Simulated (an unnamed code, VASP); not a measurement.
# MoSe2: VASP beside the unnamed code, part 2 of 3

Wanted: the spread between two codes on one cell, functional and k mesh. The cell is taken from a series of runs on this material, whose earlier steps may have relaxed, scaled, displaced or heated it; both programs get it as it stands.

VASP 6.6.1 and the unnamed code.

So far: Set-up; VASP: zone-centre phonons, LDA.

### Step 2. VASP: zone-centre phonons, LDA (continued)

Level of this step: LDA, no spin polarisation; plane waves and PAW (Se, Mo_sv) (VASP).

From OUTCAR (step 2):

```text
ion  position               nearest neighbor table
   1  0.333  0.667  0.611-   6 2.48   6 2.48   6 2.48
   2  0.667  0.333  0.111-   5 2.48   5 2.48   5 2.48
   3  0.333  0.667  0.889-   6 2.48   6 2.48   6 2.48
   4  0.667  0.333  0.389-   5 2.48   5 2.48   5 2.48
   5  0.333  0.667  0.250-   2 2.48   4 2.48   2 2.48   4 2.48   2 2.48   4 2.48
   6  0.667  0.333  0.750-   1 2.48   3 2.48   1 2.48   3 2.48   1 2.48   3 2.48

  LATTYP: Found a hexagonal cell.
 ALAT       =     3.1772885923
 C/A-ratio  =     3.7721651483

 Subroutine GETGRP returns: Found 24 space group operations
 (whereof 12 operations were pure point group operations)

The static configuration has the point symmetry D_3d.
 The point group associated with its full space group is D_6h.

 Found     38 irreducible k-points:

   k-points           NKPTS =     38   k-points in BZ     NKDIM =     38   number of bands    NBANDS=     32

   dimension x,y,z NGX =    24 NGY =   24 NGZ =   90
   dimension x,y,z NGXF=    48 NGYF=   48 NGZF=  180

   ENCUT  =  500.0 eV  36.75 Ry    6.06 a.u.   5.79  5.79 21.85*2*pi/ulx,y,z

   NELECT =      52.0000    total number of electrons

 k-points in reciprocal lattice and weights: Automatic mesh
   0.00000000  0.00000000  0.00000000       0.002
   0.08333333 -0.00000000  0.00000000       0.014
   0.16666667 -0.00000000  0.00000000       0.014
   0.25000000  0.00000000  0.00000000       0.014
   0.33333333 -0.00000000  0.00000000       0.014
   0.41666667  0.00000000  0.00000000       0.014
   0.50000000  0.00000000  0.00000000       0.007
   0.08333333  0.08333333  0.00000000       0.014
   0.16666667  0.08333333  0.00000000       0.028
[...]
0.33333333  0.25000000  0.33333333       0.056
   0.33333333  0.33333333  0.33333333       0.009

 average (electrostatic) potential at core
       1 -56.3546       2 -56.3546       3 -56.3546       4 -56.3546       5 -73.5020
       6 -73.5020

  Total        5.6477035      5.6477035      5.8035700     -0.0000000     -0.0000000      0.0000000
[...]
2     0.00000    -1.98666    -0.00000
    3    -0.00000     0.00000    -1.59678

 Eigenvectors and eigenvalues of the dynamical matrix
 ----------------------------------------------------

   1 f  =   11.171358 THz    70.191715 2PiTHz  372.636407 cm-1    46.201005 meV
             X         Y         Z           dx          dy          dz
     -0.000000  1.834408  7.322896    -0.000000    0.000000   -0.312907
      1.588644  0.917204  1.330267    -0.000000    0.000000    0.312907
     -0.000000  1.834408 10.654990    -0.000000    0.000000   -0.312907
      1.588644  0.917204  4.662362    -0.000000    0.000000    0.312907
     -0.000000  1.834408  2.996314     0.000000   -0.000000   -0.551524
      1.588644  0.917204  8.988943     0.000000   -0.000000    0.551524

   2 f  =   10.947839 THz    68.787303 2PiTHz  365.180609 cm-1    45.276605 meV
             X         Y         Z           dx          dy          dz
     -0.000000  1.834408  7.322896    -0.000000   -0.000000    0.307351
      1.588644  0.917204  1.330267    -0.000000   -0.000000    0.307351
     -0.000000  1.834408 10.654990    -0.000000   -0.000000    0.307351
      1.588644  0.917204  4.662362    -0.000000   -0.000000    0.307351
     -0.000000  1.834408  2.996314     0.000000    0.000000   -0.557737
      1.588644  0.917204  8.988943     0.000000    0.000000   -0.557737

   3 f  =    8.976843 THz    56.403168 2PiTHz  299.435251 cm-1    37.125223 meV
             X         Y         Z           dx          dy          dz
     -0.000000  1.834408  7.322896    -0.186506    0.244489    0.000000
      1.588644  0.917204  1.330267    -0.186506    0.244489    0.000000
     -0.000000  1.834408 10.654990    -0.186506    0.244489   -0.000000
      1.588644  0.917204  4.662362    -0.186506    0.244489   -0.000000
     -0.000000  1.834408  2.996314     0.338172   -0.443307    0.000000
      1.588644  0.917204  8.988943     0.338172   -0.443307   -0.000000

   4 f  =    8.976843 THz    56.403168 2PiTHz  299.435251 cm-1    37.125223 meV
             X         Y         Z           dx          dy          dz
     -0.000000  1.834408  7.322896    -0.244489   -0.186506   -0.000000
      1.588644  0.917204  1.330267    -0.244489   -0.186506   -0.000000
     -0.000000  1.834408 10.654990    -0.244489   -0.186506    0.000000
      1.588644  0.917204  4.662362    -0.244489   -0.186506    0.000000
     -0.000000  1.834408  2.996314     0.443307    0.338172    0.000000
      1.588644  0.917204  8.988943     0.443307    0.338172    0.000000

   5 f  =    8.952097 THz    56.247684 2PiTHz  298.609810 cm-1    37.022881 meV
             X         Y         Z           dx          dy          dz
     -0.000000  1.834408  7.322896    -0.185875    0.243662   -0.000000
      1.588644  0.917204  1.330267     0.185875   -0.243662   -0.000000
     -0.000000  1.834408 10.654990    -0.185875    0.243662    0.000000
      1.588644  0.917204  4.662362     0.185875   -0.243662    0.000000
     -0.000000  1.834408  2.996314    -0.338866    0.444217    0.000000
      1.588644  0.917204  8.988943     0.338866   -0.444217   -0.000000

   6 f  =    8.952097 THz    56.247684 2PiTHz  298.609810 cm-1    37.022881 meV
             X         Y         Z           dx          dy          dz
     -0.000000  1.834408  7.322896     0.243662    0.185875   -0.000000
      1.588644  0.917204  1.330267    -0.243662   -0.185875   -0.000000
     -0.000000  1.834408 10.654990     0.243662    0.185875    0.000000
      1.588644  0.917204  4.662362    -0.243662   -0.185875    0.000000
     -0.000000  1.834408  2.996314     0.444217    0.338866   -0.000000
      1.588644  0.917204  8.988943    -0.444217   -0.338866   -0.000000

   7 f  =    7.962867 THz    50.032166 2PiTHz  265.612639 cm-1    32.931755 meV
             X         Y         Z           dx          dy          dz
     -0.000000  1.834408  7.322896    -0.000000    0.000000    0.500000
      1.588644  0.917204  1.330267     0.000000   -0.000000    0.500000
     -0.000000  1.834408 10.654990     0.000000   -0.000000   -0.500000
      1.588644  0.917204  4.662362     0.000000   -0.000000   -0.500000
     -0.000000  1.834408  2.996314    -0.000000    0.000000   -0.000000
      1.588644  0.917204  8.988943    -0.000000    0.000000   -0.000000

   8 f  =    7.556923 THz    47.481545 2PiTHz  252.071804 cm-1    31.252906 meV
             X         Y         Z           dx          dy          dz
     -0.000000  1.834408  7.322896     0.000000   -0.000000    0.500000
      1.588644  0.917204  1.330267     0.000000   -0.000000   -0.500000
     -0.000000  1.834408 10.654990     0.000000   -0.000000   -0.500000
      1.588644  0.917204  4.662362     0.000000   -0.000000    0.500000
     -0.000000  1.834408  2.996314    -0.000000    0.000000    0.000000
      1.588644  0.917204  8.988943     0.000000   -0.000000   -0.000000

   9 f  =    5.427289 THz    34.100663 2PiTHz  181.034876 cm-1    22.445454 meV
             X         Y         Z           dx          dy          dz
     -0.000000  1.834408  7.322896     0.303251   -0.397541    0.000000
      1.588644  0.917204  1.330267     0.303251   -0.397541   -0.000000
     -0.000000  1.834408 10.654990    -0.303251    0.397541   -0.000000
      1.588644  0.917204  4.662362    -0.303251    0.397541    0.000000
     -0.000000  1.834408  2.996314     0.000000   -0.000000   -0.000000
      1.588644  0.917204  8.988943     0.000000    0.000000    0.000000

  10 f  =    5.427289 THz    34.100663 2PiTHz  181.034876 cm-1    22.445454 meV
             X         Y         Z           dx          dy          dz
     -0.000000  1.834408  7.322896     0.397541    0.303251   -0.000000
      1.588644  0.917204  1.330267     0.397541    0.303251    0.000000
     -0.000000  1.834408 10.654990    -0.397541   -0.303251    0.000000
      1.588644  0.917204  4.662362    -0.397541   -0.303251   -0.000000
     -0.000000  1.834408  2.996314    -0.000000   -0.000000    0.000000
      1.588644  0.917204  8.988943     0.000000   -0.000000   -0.000000

  11 f  =    5.252230 THz    33.000734 2PiTHz  175.195534 cm-1    21.721468 meV
             X         Y         Z           dx          dy          dz
     -0.000000  1.834408  7.322896     0.303254   -0.397538    0.000000
      1.588644  0.917204  1.330267    -0.303254    0.397538    0.000000
     -0.000000  1.834408 10.654990    -0.303254    0.397538   -0.000000
      1.588644  0.917204  4.662362     0.303254   -0.397538   -0.000000
     -0.000000  1.834408  2.996314     0.000000   -0.000000   -0.000000
      1.588644  0.917204  8.988943    -0.000000    0.000000   -0.000000

  12 f  =    5.252230 THz    33.000734 2PiTHz  175.195534 cm-1    21.721468 meV
             X         Y         Z           dx          dy          dz
     -0.000000  1.834408  7.322896     0.397538    0.303254   -0.000000
      1.588644  0.917204  1.330267    -0.397538   -0.303254   -0.000000
     -0.000000  1.834408 10.654990    -0.397538   -0.303254    0.000000
      1.588644  0.917204  4.662362     0.397538    0.303254    0.000000
     -0.000000  1.834408  2.996314     0.000000   -0.000000    0.000000
      1.588644  0.917204  8.988943     0.000000    0.000000    0.000000

  13 f  =    2.601907 THz    16.348262 2PiTHz   86.790265 cm-1    10.760617 meV
             X         Y         Z           dx          dy          dz
     -0.000000  1.834408  7.322896     0.000000    0.000000    0.389986
      1.588644  0.917204  1.330267    -0.000000   -0.000000   -0.389986
     -0.000000  1.834408 10.654990     0.000000    0.000000    0.389986
      1.588644  0.917204  4.662362    -0.000000   -0.000000   -0.389986
     -0.000000  1.834408  2.996314    -0.000000   -0.000000   -0.442518
      1.588644  0.917204  8.988943     0.000000    0.000000    0.442518
    [... 43 further lines ...]
     -0.000000  1.834408  2.996314    -0.285566   -0.327980   -0.000000
      1.588644  0.917204  8.988943    -0.285566   -0.327980   -0.000000

 MACROSCOPIC STATIC DIELECTRIC TENSOR IONIC CONTRIBUTION
 ------------------------------------------------------
           0.692768    -0.000000    -0.000000
          -0.000000     0.692768     0.000000
          -0.000000     0.000000     0.300878
 ------------------------------------------------------

 ELASTIC MODULI CONTR FROM IONIC RELAXATION (kBar)
 Direction    XX          YY          ZZ          XY          YZ          ZX
 --------------------------------------------------------------------------------
 XX        -462.4014   -225.9971   -825.6596      0.0000      0.0000      0.0000
 YY        -225.9971   -462.4014   -825.6596      0.0000      0.0000     -0.0000
 ZZ        -825.6596   -825.6596  -1980.5787      0.0000     -0.0000      0.0000
 XY           0.0000      0.0000      0.0000   -118.2021     -0.0000     -0.0000
 YZ           0.0000     -0.0000     -0.0000     -0.0000  -1226.7587      0.0000
 ZX           0.0000     -0.0000      0.0000     -0.0000      0.0000  -1017.5544
 --------------------------------------------------------------------------------

 PIEZOELECTRIC TENSOR IONIC CONTR  for field in x, y, z        (C/m^2)
          XX          YY          ZZ          XY          YZ          ZX
  --------------------------------------------------------------------------------
  x     0.00000     0.00000     0.00000     0.00000    -0.00000     0.00000
  y    -0.00000    -0.00000    -0.00000    -0.00000     0.00000    -0.00000
  z     0.00000     0.00000     0.00000    -0.00000    -0.00000     0.00000
```

This run has no spin polarisation, so a moment on Mo, if there is one, isn't seen.

(Part 2 of 3 ends here.)

[Lines on the potential files, build, host, timing and source positions are cut from VASP's logs without a mark.]

[Logs are printed without paths, hosts, clocks, repeated set-up lines and the standing remarks that a program may print on its own settings, such as how far it seeks lower states.]

[Hosts, paths, dates, database ids (printed as entryN), source tags and the programs' standing remarks are cut or masked in the printed files.]

[VASP runs that did not converge can be left out without a line of their own.]
